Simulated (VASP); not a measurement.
# Shielding tensors and field gradients of CaF2 (Fluorite), part 2 of 3

Wanted: the shieldings and field gradients at the nuclei of CaF2 (Fluorite). The cell is of the fluorite type, one of the forms listed for this formula. The start is a cell from a database of measured crystal structures.

VASP 6.6.1, plane waves and PAW; the level of theory is named at each step.

So far. Step 2 (Ground state): The cell has a gap of 7.28 eV on this mesh and a pressure of +2.5 GPa, which holds the misfit of the given cell and coordinates with this functional, and any error of cutoff, mesh and data sets.

**3. Shielding tensors**

This step: chemical shifts by linear response (GIPAW), PBE; plane waves and PAW (Ca_sv, F) (VASP 6.6.1).

LCHIMAG computes the induced currents by linear response. It needs tightly converged orbitals and a cutoff well above the default; LEFG adds the field gradients at no cost.

INCAR reads:

```
SYSTEM = CaF2
PREC = Accurate
ENCUT = 560
EDIFF = 1E-09
NELM = 100
ISMEAR = 0
SIGMA = 0.01
LREAL = .FALSE.
ALGO = Normal
GGA = PE
NBANDS = 18
LWAVE = .FALSE.
LCHARG = .FALSE.
KPAR = 2
LCHIMAG = .TRUE.
LEFG = .TRUE.
DQ = 0.001
ICHIBARE = 1
LNMR_SYM_RED = .TRUE.
```

POSCAR reads:

```
CaF2
1.0
    0.0000000000      2.7310000000      2.7310000000
    2.7310000000      0.0000000000      2.7310000000
    2.7310000000      2.7310000000      0.0000000000
Ca F
1 2
Direct
    0.0000000000      0.0000000000      0.0000000000
    0.7500000000      0.7500000000      0.7500000000
    0.2500000000      0.2500000000      0.2500000000
```

KPOINTS reads:

```
Automatic mesh
0
Gamma
6 6 6
0 0 0
```

PAW data sets: Ca_sv and F (PBE family, release 64).

Launch:

```
mpirun -np 2 vasp_std
```

Log:

```text
[... set-up lines as in an earlier step ...]
 entering main loop
       N       E                     dE             d eps       ncg     rms          rms(c)
DAV:   1     0.227247029458E+03    0.22725E+03   -0.14285E+04   576   0.144E+03
DAV:   2    -0.794837768866E+01   -0.23520E+03   -0.22886E+03   714   0.372E+02
DAV:   3    -0.182895497027E+02   -0.10341E+02   -0.10318E+02   626   0.838E+01
DAV:   4    -0.186292061713E+02   -0.33966E+00   -0.33942E+00   934   0.121E+01
DAV:   5    -0.186330903767E+02   -0.38842E-02   -0.38840E-02   638   0.134E+00    0.802E+00
DAV:   6    -0.173055053646E+02    0.13276E+01   -0.60626E+00   604   0.170E+01    0.305E+00
DAV:   7    -0.173070848832E+02   -0.15795E-02   -0.14869E-01   690   0.360E+00    0.170E+00
DAV:   8    -0.173261641908E+02   -0.19079E-01   -0.39939E-02   686   0.218E+00    0.185E-01
DAV:   9    -0.173295767148E+02   -0.34125E-02   -0.76407E-03   714   0.633E-01    0.136E-01
DAV:  10    -0.173302865877E+02   -0.70987E-03   -0.14353E-03   662   0.304E-01    0.163E-02
DAV:  11    -0.173303082561E+02   -0.21668E-04   -0.57470E-05   692   0.650E-02    0.104E-02
DAV:  12    -0.173303135411E+02   -0.52850E-05   -0.15154E-05   752   0.366E-02    0.414E-03
DAV:  13    -0.173303132738E+02    0.26726E-06   -0.39406E-06   708   0.175E-02    0.474E-03
DAV:  14    -0.173303130694E+02    0.20438E-06   -0.20764E-06   606   0.101E-02    0.374E-04
DAV:  15    -0.173303130958E+02   -0.26357E-07   -0.28310E-08   806   0.168E-03    0.227E-04
DAV:  16    -0.173303130818E+02    0.13965E-07   -0.18020E-09   574   0.376E-04    0.280E-05
DAV:  17    -0.173303130847E+02   -0.28676E-08   -0.31798E-10   492   0.138E-04    0.211E-05
DAV:  18    -0.173303130862E+02   -0.15393E-08   -0.89281E-11   304   0.568E-05    0.623E-06
DAV:  19    -0.173303130864E+02   -0.14825E-09   -0.36631E-11   294   0.315E-05
ion   1
     0.0000000    -0.0000000     0.0000000     0.0000000     0.0000000    -0.0000000
     0.0000398    -0.0000000     0.0000000     0.0000000     0.0000000    -0.0000000
     0.0000548    -0.0000000     0.0000000     0.0000000     0.0000000    -0.0000000
     0.0000754    -0.0000000     0.0000000     0.0000000     0.0000000    -0.0000000
     0.0001039    -0.0000000     0.0000000     0.0000000     0.0000000    -0.0000000

     0.0000000    -0.0000000     0.0000000     0.0000000     0.0000000    -0.0000000
     0.0000398    -0.0000000     0.0000000     0.0000000     0.0000000    -0.0000000
     0.0000548    -0.0000000     0.0000000     0.0000000     0.0000000    -0.0000000
     0.0000754    -0.0000000     0.0000000     0.0000000     0.0000000    -0.0000000
     0.0001039    -0.0000000     0.0000000     0.0000000     0.0000000    -0.0000000

ion   2
     0.0000000     0.0000000     0.0000000    -0.0000000    -0.0000000    -0.0000000
     0.0000310     0.0000000     0.0000000    -0.0000000    -0.0000000    -0.0000000
     0.0000427     0.0000000     0.0000000    -0.0000000    -0.0000000    -0.0000000
     0.0000588     0.0000000     0.0000000    -0.0000000    -0.0000000    -0.0000000
     0.0000810     0.0000000     0.0000000    -0.0000000    -0.0000000    -0.0000000

     0.0000000     0.0000000     0.0000000    -0.0000000    -0.0000000    -0.0000000
     0.0000310     0.0000000     0.0000000    -0.0000000    -0.0000000    -0.0000000
     0.0000427     0.0000000     0.0000000    -0.0000000    -0.0000000    -0.0000000
     0.0000588     0.0000000     0.0000000    -0.0000000    -0.0000000    -0.0000000
     0.0000810     0.0000000     0.0000000    -0.0000000    -0.0000000    -0.0000000

ion   3
     0.0000000     0.0000000    -0.0000000    -0.0000000    -0.0000000    -0.0000000
     0.0000310     0.0000000    -0.0000000    -0.0000000    -0.0000000    -0.0000000
     0.0000427     0.0000000    -0.0000000    -0.0000000    -0.0000000    -0.0000000
     0.0000588     0.0000000    -0.0000000    -0.0000000    -0.0000000    -0.0000000
     0.0000810     0.0000000    -0.0000000    -0.0000000    -0.0000000    -0.0000000

     0.0000000     0.0000000    -0.0000000    -0.0000000    -0.0000000    -0.0000000
     0.0000310     0.0000000    -0.0000000    -0.0000000    -0.0000000    -0.0000000
     0.0000427     0.0000000    -0.0000000    -0.0000000    -0.0000000    -0.0000000
     0.0000588     0.0000000    -0.0000000    -0.0000000    -0.0000000    -0.0000000
     0.0000810     0.0000000    -0.0000000    -0.0000000    -0.0000000    -0.0000000

   1 F= -.17330313E+02 E0= -.17330313E+02  d E =-.871988E-17
DAV:   1    -0.289570462214E+03   -0.28957E+03    0.00000E+00     0   0.000E+00
DAV:   2    -0.289570462214E+03    0.00000E+00    0.00000E+00     0   0.000E+00
BDIR= 1  IDIR= 2  IQ= -1
DAV:   1    -0.579138691906E+03   -0.57914E+03   -0.19233E-02   626   0.124E+00
DAV:   2    -0.579138794318E+03   -0.10241E-03   -0.10241E-03   652   0.241E-01
DAV:   3    -0.579138795972E+03   -0.16546E-05   -0.16545E-05   886   0.195E-02
DAV:   4    -0.579138795984E+03   -0.11702E-07   -0.11720E-07   672   0.129E-03
DAV:   5    -0.579138795984E+03   -0.82082E-10   -0.68723E-10   562   0.819E-05
       N       E                     dE             d eps       ncg     rms
RMM:   1    -0.749403540849E+02   -0.74940E+02   -0.12683E+02   822   0.102E+02
RMM:   2    -0.771952168199E+02   -0.22549E+01   -0.73606E+00  1120   0.115E+01
RMM:   3    -0.773520665679E+02   -0.15685E+00   -0.45517E-01  1138   0.252E+00
RMM:   4    -0.773617646874E+02   -0.96981E-02   -0.36567E-02  1164   0.573E-01
RMM:   5    -0.773622648449E+02   -0.50016E-03   -0.13989E-03  1193   0.117E-01
RMM:   6    -0.773622912938E+02   -0.26449E-04   -0.10820E-04  1174   0.236E-02
RMM:   7    -0.773622928818E+02   -0.15879E-05   -0.47591E-06  1137   0.470E-03
RMM:   8    -0.773622929890E+02   -0.10723E-06   -0.46135E-07  1009   0.116E-03
RMM:   9    -0.773622929972E+02   -0.82200E-08   -0.27508E-08   803   0.294E-04
RMM:  10    -0.773622929978E+02   -0.55861E-09   -0.20795E-09   645   0.973E-05
BDIR= 1  IDIR= 2  IQ=  0
DAV:   1    -0.579140921524E+03   -0.57914E+03   -0.19140E-11   294   0.203E-05
DAV:   2    -0.579140921524E+03    0.27171E-10   -0.12730E-11   294   0.136E-05
       N       E                     dE             d eps       ncg     rms
RMM:   1    -0.749349102804E+02   -0.74935E+02   -0.12683E+02   822   0.102E+02
RMM:   2    -0.771899106891E+02   -0.22550E+01   -0.73686E+00  1120   0.115E+01
RMM:   3    -0.773467029210E+02   -0.15679E+00   -0.45493E-01  1123   0.252E+00
RMM:   4    -0.773564035595E+02   -0.97006E-02   -0.36605E-02  1144   0.575E-01
RMM:   5    -0.773569044169E+02   -0.50086E-03   -0.13966E-03  1140   0.116E-01
RMM:   6    -0.773569307766E+02   -0.26360E-04   -0.10765E-04  1109   0.234E-02
[...]
RLQ:   9    -0.224745374161E+01   -0.23477E-09   -0.10392E-09   571   0.780E-05
BDIR= 3  IDIR= 1  IQ= -1
DAV:   1    -0.579143200224E+03   -0.57914E+03   -0.19617E-02   638   0.124E+00
DAV:   2    -0.579143307154E+03   -0.10693E-03   -0.10693E-03   664   0.246E-01
DAV:   3    -0.579143308839E+03   -0.16845E-05   -0.16845E-05   872   0.192E-02
DAV:   4    -0.579143308852E+03   -0.12606E-07   -0.12641E-07   696   0.140E-03
DAV:   5    -0.579143308852E+03   -0.12756E-09   -0.90843E-10   536   0.963E-05
       N       E                     dE             d eps       ncg     rms
RMM:   1    -0.738459628128E+02   -0.73846E+02   -0.12394E+02   808   0.103E+02
RMM:   2    -0.761430278647E+02   -0.22971E+01   -0.85860E+00  1146   0.122E+01
RMM:   3    -0.763269973166E+02   -0.18397E+00   -0.53863E-01  1150   0.283E+00
RMM:   4    -0.763388256594E+02   -0.11828E-01   -0.47113E-02  1189   0.676E-01
RMM:   5    -0.763394362074E+02   -0.61055E-03   -0.16351E-03  1204   0.138E-01
RMM:   6    -0.763394686837E+02   -0.32476E-04   -0.14017E-04  1219   0.300E-02
RMM:   7    -0.763394707671E+02   -0.20834E-05   -0.58952E-06  1172   0.604E-03
RMM:   8    -0.763394709015E+02   -0.13444E-06   -0.52247E-07  1069   0.139E-03
RMM:   9    -0.763394709107E+02   -0.91925E-08   -0.27924E-08   874   0.333E-04
RMM:  10    -0.763394709112E+02   -0.55593E-09   -0.21499E-09   676   0.986E-05
BDIR= 3  IDIR= 1  IQ=  0
DAV:   1    -0.579140921524E+03   -0.57914E+03   -0.18706E-11   294   0.203E-05
DAV:   2    -0.579140921524E+03   -0.60254E-10   -0.13826E-11   294   0.136E-05
       N       E                     dE             d eps       ncg     rms
RMM:   1    -0.738435754578E+02   -0.73844E+02   -0.12393E+02   808   0.103E+02
RMM:   2    -0.761410270639E+02   -0.22975E+01   -0.85906E+00  1147   0.122E+01
RMM:   3    -0.763250113980E+02   -0.18398E+00   -0.53879E-01  1143   0.283E+00
RMM:   4    -0.763368257978E+02   -0.11814E-01   -0.47074E-02  1167   0.675E-01
RMM:   5    -0.763374350932E+02   -0.60930E-03   -0.16310E-03  1167   0.137E-01
RMM:   6    -0.763374674661E+02   -0.32373E-04   -0.13983E-04  1160   0.297E-02
RMM:   7    -0.763374695367E+02   -0.20706E-05   -0.57679E-06  1094   0.593E-03
RMM:   8    -0.763374696700E+02   -0.13327E-06   -0.52249E-07   986   0.138E-03
RMM:   9    -0.763374696790E+02   -0.90384E-08   -0.26113E-08   785   0.325E-04
RMM:  10    -0.763374696795E+02   -0.50915E-09   -0.19497E-09   613   0.984E-05
BDIR= 3  IDIR= 1  IQ=  1
DAV:   1    -0.579138441107E+03   -0.57914E+03   -0.19608E-02   630   0.124E+00
DAV:   2    -0.579138549637E+03   -0.10853E-03   -0.10853E-03   664   0.247E-01
DAV:   3    -0.579138551469E+03   -0.18323E-05   -0.18323E-05   872   0.201E-02
DAV:   4    -0.579138551481E+03   -0.12490E-07   -0.12539E-07   704   0.139E-03
DAV:   5    -0.579138551481E+03   -0.70486E-10   -0.71407E-10   536   0.876E-05
       N       E                     dE             d eps       ncg     rms
RMM:   1    -0.738409048570E+02   -0.73841E+02   -0.12392E+02   807   0.103E+02
RMM:   2    -0.761386425282E+02   -0.22977E+01   -0.85947E+00  1147   0.122E+01
RMM:   3    -0.763226414049E+02   -0.18400E+00   -0.53903E-01  1149   0.283E+00
RMM:   4    -0.763344441793E+02   -0.11803E-01   -0.47051E-02  1189   0.675E-01
RMM:   5    -0.763350529217E+02   -0.60874E-03   -0.16295E-03  1205   0.137E-01
RMM:   6    -0.763350853611E+02   -0.32439E-04   -0.14026E-04  1220   0.300E-02
RMM:   7    -0.763350874579E+02   -0.20969E-05   -0.59397E-06  1173   0.606E-03
RMM:   8    -0.763350875935E+02   -0.13553E-06   -0.52686E-07  1067   0.140E-03
RMM:   9    -0.763350876028E+02   -0.93100E-08   -0.28446E-08   866   0.334E-04
RMM:  10    -0.763350876033E+02   -0.56404E-09   -0.21803E-09   676   0.997E-05
BDIR= 3  IDIR= 2  IQ= -1
DAV:   1    -0.579138691906E+03   -0.57914E+03   -0.19233E-02   626   0.124E+00
DAV:   2    -0.579138794318E+03   -0.10241E-03   -0.10241E-03   652   0.241E-01
DAV:   3    -0.579138795972E+03   -0.16545E-05   -0.16545E-05   886   0.195E-02
DAV:   4    -0.579138795984E+03   -0.11736E-07   -0.11720E-07   672   0.129E-03
DAV:   5    -0.579138795984E+03   -0.73669E-10   -0.68646E-10   562   0.819E-05
       N       E                     dE             d eps       ncg     rms
RMM:   1    -0.746220906244E+02   -0.74622E+02   -0.12653E+02   800   0.103E+02
RMM:   2    -0.769967336989E+02   -0.23746E+01   -0.85839E+00  1135   0.122E+01
RMM:   3    -0.771804412853E+02   -0.18371E+00   -0.54343E-01  1137   0.285E+00
RMM:   4    -0.771924677504E+02   -0.12026E-01   -0.48776E-02  1178   0.693E-01
RMM:   5    -0.771930936585E+02   -0.62591E-03   -0.17277E-03  1186   0.143E-01
RMM:   6    -0.771931281551E+02   -0.34497E-04   -0.14987E-04  1208   0.313E-02
RMM:   7    -0.771931302091E+02   -0.20540E-05   -0.55763E-06  1148   0.606E-03
RMM:   8    -0.771931303334E+02   -0.12425E-06   -0.50576E-07  1053   0.142E-03
RMM:   9    -0.771931303423E+02   -0.89442E-08   -0.30268E-08   841   0.345E-04
RMM:  10    -0.771931303429E+02   -0.54524E-09   -0.20041E-09   670   0.103E-04
BDIR= 3  IDIR= 2  IQ=  0
DAV:   1    -0.579140921524E+03   -0.57914E+03   -0.19213E-11   294   0.203E-05
DAV:   2    -0.579140921524E+03    0.31832E-10   -0.13398E-11   294   0.136E-05
       N       E                     dE             d eps       ncg     rms
RMM:   1    -0.746275780686E+02   -0.74628E+02   -0.12654E+02   801   0.103E+02
RMM:   2    -0.770021077699E+02   -0.23745E+01   -0.85766E+00  1135   0.122E+01
RMM:   3    -0.771857804729E+02   -0.18367E+00   -0.54332E-01  1129   0.285E+00
RMM:   4    -0.771978185496E+02   -0.12038E-01   -0.48780E-02  1151   0.694E-01
RMM:   5    -0.771984447786E+02   -0.62623E-03   -0.17307E-03  1149   0.143E-01
RMM:   6    -0.771984792285E+02   -0.34450E-04   -0.14964E-04  1151   0.312E-02
RMM:   7    -0.771984812662E+02   -0.20377E-05   -0.54557E-06  1077   0.601E-03
RMM:   8    -0.771984813888E+02   -0.12259E-06   -0.50191E-07   979   0.140E-03
RMM:   9    -0.771984813975E+02   -0.87594E-08   -0.28371E-08   772   0.340E-04
RMM:  10    -0.771984813980E+02   -0.49988E-09   -0.17976E-09   608   0.102E-04
BDIR= 3  IDIR= 2  IQ=  1
DAV:   1    -0.579142896418E+03   -0.57914E+03   -0.19242E-02   634   0.124E+00
DAV:   2    -0.579142997215E+03   -0.10080E-03   -0.10080E-03   652   0.241E-01
DAV:   3    -0.579142998721E+03   -0.15060E-05   -0.15060E-05   886   0.187E-02
DAV:   4    -0.579142998733E+03   -0.11821E-07   -0.11841E-07   664   0.130E-03
DAV:   5    -0.579142998733E+03   -0.69576E-10   -0.88706E-10   562   0.909E-05
       N       E                     dE             d eps       ncg     rms
RMM:   1    -0.746325822531E+02   -0.74633E+02   -0.12655E+02   801   0.103E+02
RMM:   2    -0.770070293454E+02   -0.23744E+01   -0.85691E+00  1132   0.122E+01
RMM:   3    -0.771906759255E+02   -0.18365E+00   -0.54317E-01  1138   0.286E+00
RMM:   4    -0.772027265952E+02   -0.12051E-01   -0.48790E-02  1181   0.695E-01
RMM:   5    -0.772033537255E+02   -0.62713E-03   -0.17351E-03  1188   0.144E-01
RMM:   6    -0.772033882556E+02   -0.34530E-04   -0.14996E-04  1208   0.314E-02
RMM:   7    -0.772033902814E+02   -0.20258E-05   -0.55095E-06  1148   0.604E-03
RMM:   8    -0.772033904039E+02   -0.12253E-06   -0.50193E-07  1055   0.141E-03
RMM:   9    -0.772033904127E+02   -0.88147E-08   -0.29680E-08   851   0.342E-04
RMM:  10    -0.772033904132E+02   -0.53873E-09   -0.19820E-09   671   0.102E-04
       N       E                     dE             d eps       ncg     rms
RLQ:   1    -0.201759415065E+01   -0.20176E+01   -0.18036E+01   906   0.278E+01
RLQ:   2    -0.206011113853E+01   -0.42517E-01   -0.10232E-01   978   0.131E+00
RLQ:   3    -0.206278215112E+01   -0.26710E-02   -0.76532E-03   982   0.225E-01
RLQ:   4    -0.206293884805E+01   -0.15670E-03   -0.42874E-04   999   0.458E-02
RLQ:   5    -0.206294788836E+01   -0.90403E-05   -0.24909E-05   921   0.999E-03
RLQ:   6    -0.206294839416E+01   -0.50579E-06   -0.16765E-06   798   0.218E-03
RLQ:   7    -0.206294842239E+01   -0.28239E-07   -0.88160E-08   654   0.517E-04
RLQ:   8    -0.206294842382E+01   -0.14253E-08   -0.35473E-09   514   0.131E-04
RLQ:   9    -0.206294842396E+01   -0.13513E-09   -0.53878E-10   449   0.628E-05
```

It took 6.3 min on 2 MPI ranks of AMD EPYC 7R43, shared host; peak memory 0.38 GiB.

From OUTCAR (step 3):

```text
The static configuration has the point symmetry O_h .

 Found     16 irreducible k-points:

   ENCUT  =  560.0 eV  41.16 Ry    6.42 a.u.   7.45  7.45  7.45*2*pi/ulx,y,z

   NELECT =      24.0000    total number of electrons

  Total        0.6322678      0.6322678      0.6322678      0.0000000      0.0000000     -0.0000000
  in kB       24.8666088     24.8666088     24.8666088      0.0000000      0.0000000     -0.0000000
  external PRESSURE =      24.8666088 kB  Pullay stress =       0.0000000 kB

  energy-cutoff  :      560.00
  volume of cell :       40.74
      direct lattice vectors                 reciprocal lattice vectors
     0.000000000  2.731000000  2.731000000    -0.183083120  0.183083120  0.183083120
     2.731000000  0.000000000  2.731000000     0.183083120 -0.183083120  0.183083120
     2.731000000  2.731000000  0.000000000     0.183083120  0.183083120 -0.183083120

 POSITION                                       TOTAL-FORCE (eV/Angst)
 -----------------------------------------------------------------------------------
      0.00000      0.00000      0.00000        -0.000000     -0.000000     -0.000000
      4.09650      4.09650      4.09650         0.000000      0.000000     -0.000000
      1.36550      1.36550      1.36550         0.000000     -0.000000      0.000000
 -----------------------------------------------------------------------------------
    total drift:                                0.000000     -0.000000      0.000000

 Electric field gradients after diagonalization (V/A^2)
 (convention: |V_zz| > |V_xx| > |V_yy|)
----------------------------------------------------------------------
 ion       V_xx      V_yy      V_zz     asymmetry (V_yy - V_xx)/ V_zz
----------------------------------------------------------------------
   1       0.000     0.000    -0.001       0.000
   2       0.002     0.002    -0.004       0.000
   3       0.002     0.002    -0.004       0.000
----------------------------------------------------------------------

  ORBITAL MAGNETIC SUSCEPTIBILITY, excluding core contribution
 -------------------------------------------------------------
  Approximate magnetic susceptibility, pGv (10^-6 cm^3/mole)
     1        -22.791081         -0.000000          0.000000
     2         -0.000000        -22.791081         -0.000000
     3          0.000000         -0.000000        -22.791081
 -------------------------------------------------------------
  Approximate magnetic susceptibility, vGv (10^-6 cm^3/mole)
     1        -23.073892         -0.000000          0.000000
     2         -0.000000        -23.073892         -0.000000
     3          0.000000          0.000000        -23.073892

  CSA tensor (J. Mason, Solid State Nucl. Magn. Reson. 2, 285 (1993))
  for chemical shielding  (including the isotropic core contribution)

  BDIR labels direction of applied magnetic field (i.e. B0)
  For BDIR==1, B0 along x-axis, etc.
  Induced field listed along cartesian directions for each BDIR
 ------------------------------------------------------------------------------------------
                 EXCLUDING G=0 CONTRIBUTION              INCLUDING G=0 CONTRIBUTION
 ------------------------------------------------------------------------------------------
  ion  BDIR            X           Y           Z                X           Y           Z
          (   iso_shield        span        skew ) (   iso_shield        span        skew )
 ------------------------------------------------------------------------------------------
    1     1    1126.1106      0.0000     -0.0000        1134.2427      0.0000     -0.0000
          2      -0.0000   1126.1106     -0.0000          -0.0000   1134.2427     -0.0000
          3      -0.0000      0.0000   1126.1106          -0.0000      0.0000   1134.2427
          (    1126.1106      0.0000      0.0000 ) (    1134.2427      0.0000      0.0000 )

    2     1     210.3308     -0.0000     -0.0000         218.4629     -0.0000     -0.0000
          2       0.0000    210.3308     -0.0000           0.0000    218.4629     -0.0000
          3      -0.0000      0.0000    210.3308          -0.0000      0.0000    218.4629
          (     210.3308      0.0000      0.0000 ) (     218.4629      0.0000      0.0000 )

    3     1     210.3308      0.0000     -0.0000         218.4629      0.0000     -0.0000
          2       0.0000    210.3308      0.0000           0.0000    218.4629      0.0000
          3       0.0000      0.0000    210.3308           0.0000      0.0000    218.4629
          (     210.3308      0.0000      0.0000 ) (     218.4629      0.0000      0.0000 )
 ------------------------------------------------------------------------------------------

[... 6 parts as in an earlier step ...]

[... 1 further part left out ...]
```

This step gave:

| Property | Result |
| --- | --- |
| Fermi energy | -0.9142 eV |
| pressure | 2.487 GPa |

Valence and core; the G = 0 term is that of a spherical sample. NMR shielding, by row:

| atom | isotropic shielding (ppm) | span (ppm) | skew | isotropic shielding without the G = 0 term (ppm) |
| --- | --- | --- | --- | --- |
| Ca1 | 1134 | 0 | - | 1126 |
| F2 | 218.5 | 0 | - | 210.3 |
| F3 | 218.5 | 0 | - | 210.3 |

Electric field gradients, by row:

| atom | Vxx (V/Å²) | Vyy (V/Å²) | Vzz (V/Å²) | asymmetry |
| --- | --- | --- | --- | --- |
| Ca1 | 0 | 0 | -0.001 | - |
| F2 | 0.002 | 0.002 | -0.004 | - |
| F3 | 0.002 | 0.002 | -0.004 | - |

(Continued in part 3 of 3.)

[Lines on the potential files, build, host, timing and source positions are cut from VASP's logs without a mark.]

[Logs are printed without paths, hosts, clocks, repeated set-up lines and the standing remarks that a program may print on its own settings, such as how far it seeks lower states.]

[Hosts, paths, dates, database ids (printed as entryN), source tags and the programs' standing remarks are cut or masked in the printed files.]
